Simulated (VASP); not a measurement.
# Vibrations of LaAlGe at several levels of theory

Aim: the vibrations of LaAlGe at the zone centre, at several levels of theory. The starting structure is a measured crystal structure from the Crystallography Open Database.

Program: VASP 6.6.1. Level of theory: Kohn-Sham DFT with plane waves and PAW; LDA, PBEsol and PBE. Results are calculated unless marked as measured.

**1. The structure**

It takes space group I4_1md (No. 109, tetragonal). The conventional cell has a = 4.336 Å, b = 4.336 Å, c = 14.828 Å, α = 90.00°, β = 90.00°, γ = 90.00°. La has 6 Ge at 3.28 to 3.31 Å and 6 Al at 3.30 Å nearest. Nearest to Ge lie 3 Al at 2.47 to 2.50 Å and 6 La at 3.28 to 3.31 Å. Nearest to Al lie 3 Ge at 2.47 to 2.50 Å and 6 La at 3.30 Å. Farther neighbours are not listed.

**2. Modes with LDA**

LDA, the lowest rung, knows the local density alone. The cell comes from a relaxation at this level, not shown (133.41 Å³).

Contents of INCAR:

```
SYSTEM = LaAlGe
PREC = Accurate
ENCUT = 450
EDIFF = 1E-08
NELM = 100
ISMEAR = 1
SIGMA = 0.15
LREAL = .FALSE.
ALGO = Normal
GGA = CA
NBANDS = 34
LASPH = .TRUE.
LORBIT = 11
LWAVE = .FALSE.
LCHARG = .FALSE.
KPAR = 8
IBRION = 6
NFREE = 2
POTIM = 0.015
NSW = 1
ISIF = 2
```

Contents of POSCAR:

```
LaAlGe
1.0
    0.0000000000     -4.2713862309      0.0000000000
   -4.2713862309      0.0000000000      0.0000000000
    2.1356931154     -2.1356931154     -7.3120443893
La Ge Al
2 2 2
Direct
    0.4991093178      0.0008906822      0.0017813643
    0.7491093178      0.2508906822      0.5017813643
    0.9163040644      0.5836959356      0.1673918710
    0.1663040644      0.8336959356      0.6673918710
    0.0828866177      0.4171133823      0.8342267647
    0.3328866177      0.6671133823      0.3342267647
```

Contents of KPOINTS:

```
Automatic mesh
0
Gamma
8 8 8
0 0 0
```

Potentials, in the order of the species: La, Ge_d and Al (LDA family, release 64).

Run with:

```console
$ mpirun -np 8 vasp_std
```

Log:

```text
[banner, memory and clock lines left out]
running    8 mpi-ranks, on    1 nodes
 distrk:  each k-point on    1 cores,    8 groups
 distr:  one band on    1 cores,    1 groups

 POSCAR found type information on POSCAR LaGeAl
 POSCAR found :  3 types and       6 ions
|                                                                             |
|           W    W    AA    RRRRR   N    N  II  N    N   GGGG   !!!           |
|           W    W   A  A   R    R  NN   N  II  NN   N  G    G  !!!           |
|           W    W  A    A  R    R  N N  N  II  N N  N  G       !!!           |
|           W WW W  AAAAAA  RRRRR   N  N N  II  N  N N  G  GGG   !            |
|           WW  WW  A    A  R   R   N   NN  II  N   NN  G    G                |
|           W    W  A    A  R    R  N    N  II  N    N   GGGG   !!!           |
|                                                                             |
|     For optimal performance we recommend to set                             |
|       NCORE = 2 up to number-of-cores-per-socket                            |
|     NCORE specifies how many cores store one orbital (NPAR=cpu/NCORE).      |
|     This setting can greatly improve the performance of VASP for DFT.       |
|     The default, NCORE=1 might be grossly inefficient on modern             |
|     multi-core architectures or massively parallel machines. Do your        |
|     Unfortunately you need to use the default for GW and RPA                |
|     calculations (for HF NCORE is supported but not extensively tested      |
|     yet).                                                                   |
|                                                                             |

 LDA part: xc-table for (Slater(with rela. corr.)+CA(PZ))
 , standard interpolation
 POSCAR, INCAR and KPOINTS ok, starting setup
 FFT: planning ... GRIDC
 FFT: planning ... GRID_SOFT
 FFT: planning ... GRID
 WAVECAR not read
 entering main loop
       N       E                     dE             d eps       ncg     rms          rms(c)
DAV:   1     0.579160971580E+03    0.57916E+03   -0.21772E+04  4172   0.282E+03
DAV:   2     0.936886550812E+02   -0.48547E+03   -0.46929E+03  5268   0.582E+02
DAV:   3    -0.252125531972E+02   -0.11890E+03   -0.11766E+03  6412   0.245E+02
DAV:   4    -0.338220599939E+02   -0.86095E+01   -0.85192E+01  7062   0.699E+01
DAV:   5    -0.345664606424E+02   -0.74440E+00   -0.74289E+00  7648   0.191E+01    0.618E+00
DAV:   6    -0.345015820786E+02    0.64879E-01   -0.14995E+00  7552   0.716E+00    0.321E+00
DAV:   7    -0.344277622164E+02    0.73820E-01   -0.26281E-01  6968   0.367E+00    0.650E-01
DAV:   8    -0.344266961489E+02    0.10661E-02   -0.41690E-02  7744   0.132E+00    0.191E-01
DAV:   9    -0.344268231102E+02   -0.12696E-03   -0.57007E-03  7496   0.520E-01    0.958E-02
DAV:  10    -0.344269176365E+02   -0.94526E-04   -0.82417E-04  7752   0.170E-01    0.394E-02
DAV:  11    -0.344269239850E+02   -0.63485E-05   -0.14415E-04  7456   0.784E-02    0.105E-02
DAV:  12    -0.344269256464E+02   -0.16614E-05   -0.22793E-05  7936   0.286E-02    0.649E-03
DAV:  13    -0.344269258921E+02   -0.24572E-06   -0.44435E-06  6336   0.144E-02    0.124E-03
DAV:  14    -0.344269259279E+02   -0.35797E-07   -0.71414E-07  7640   0.562E-03    0.327E-04
DAV:  15    -0.344269259351E+02   -0.71859E-08   -0.11886E-07  5760   0.210E-03    0.296E-04
DAV:  16    -0.344269259376E+02   -0.24602E-08   -0.24224E-08  4936   0.136E-03
   1 F= -.34426926E+02 E0= -.34427357E+02  d E =0.129322E-02
[... from here on, the cycles between the ionic steps are left out ...]
   2 F= -.34426135E+02 E0= -.34426568E+02  d E =0.129896E-02
   3 F= -.34426134E+02 E0= -.34426567E+02  d E =0.129895E-02
   4 F= -.34426210E+02 E0= -.34426644E+02  d E =0.129947E-02
   5 F= -.34426212E+02 E0= -.34426645E+02  d E =0.129947E-02
   6 F= -.34426208E+02 E0= -.34426612E+02  d E =0.121319E-02
   7 F= -.34426214E+02 E0= -.34426660E+02  d E =0.133858E-02
   8 F= -.34426671E+02 E0= -.34427102E+02  d E =0.129269E-02
   9 F= -.34426678E+02 E0= -.34427109E+02  d E =0.129269E-02
  10 F= -.34425830E+02 E0= -.34426265E+02  d E =0.130628E-02
  11 F= -.34425823E+02 E0= -.34426258E+02  d E =0.130629E-02
  12 F= -.34425707E+02 E0= -.34426167E+02  d E =0.138186E-02
  13 F= -.34425696E+02 E0= -.34426102E+02  d E =0.121780E-02
  14 F= -.34425825E+02 E0= -.34426260E+02  d E =0.130488E-02
  15 F= -.34425825E+02 E0= -.34426260E+02  d E =0.130488E-02
  16 F= -.34426728E+02 E0= -.34427160E+02  d E =0.129857E-02
  17 F= -.34426728E+02 E0= -.34427160E+02  d E =0.129857E-02
  18 F= -.34425695E+02 E0= -.34426121E+02  d E =0.127841E-02
 Finite differences progress:
  Degree of freedom:   9/  9
  Displacement:        1/  2
  Total:              17/ 18
 bond charge predicted
       N       E                     dE             d eps       ncg     rms          rms(c)
DAV:   1    -0.344253920405E+02    0.30261E-03   -0.92291E-02  7434   0.121E+00    0.111E-01
DAV:   2    -0.344257664700E+02   -0.37443E-03   -0.76592E-03 10288   0.646E-01    0.522E-02
DAV:   3    -0.344256885656E+02    0.77904E-04   -0.77365E-04 11808   0.198E-01    0.303E-02
DAV:   4    -0.344256845316E+02    0.40341E-05   -0.14474E-04  9930   0.125E-01    0.206E-02
DAV:   5    -0.344256811885E+02    0.33430E-05   -0.46325E-05 11224   0.516E-02    0.434E-03
DAV:   6    -0.344256812052E+02   -0.16633E-07   -0.74794E-06  9670   0.300E-02    0.396E-03
DAV:   7    -0.344256812952E+02   -0.90065E-07   -0.13474E-06 12144   0.106E-02    0.195E-03
DAV:   8    -0.344256812900E+02    0.52869E-08   -0.30756E-07  9698   0.555E-03    0.638E-04
DAV:   9    -0.344256812868E+02    0.31760E-08   -0.36220E-08  7144   0.231E-03
  19 F= -.34425681E+02 E0= -.34426121E+02  d E =0.132041E-02
 Finite differences progress:
  Degree of freedom:   9/  9
  Displacement:        2/  2
  Total:              18/ 18
```

The job ended after 18 min (8 MPI ranks of Intel Xeon Platinum 8259CL at 2.50GHz (Skylake/Cascade Lake), shared host; peak memory 7.2 GiB; 2.3 h of CPU time).

Lines that name or quote the potential files are left out of all logs, and their timing lines are given in words.

[end of part 1 of 3]

[Lines on the potential files, build, host, timing and source positions are cut from VASP's logs without a mark.]

[Logs are printed without paths, hosts, clocks, repeated set-up lines and the standing remarks that a program may print on its own settings, such as how far it seeks lower states.]

[Hosts, paths, dates, database ids (printed as entryN), source tags and the programs' standing remarks are cut or masked in the printed files.]
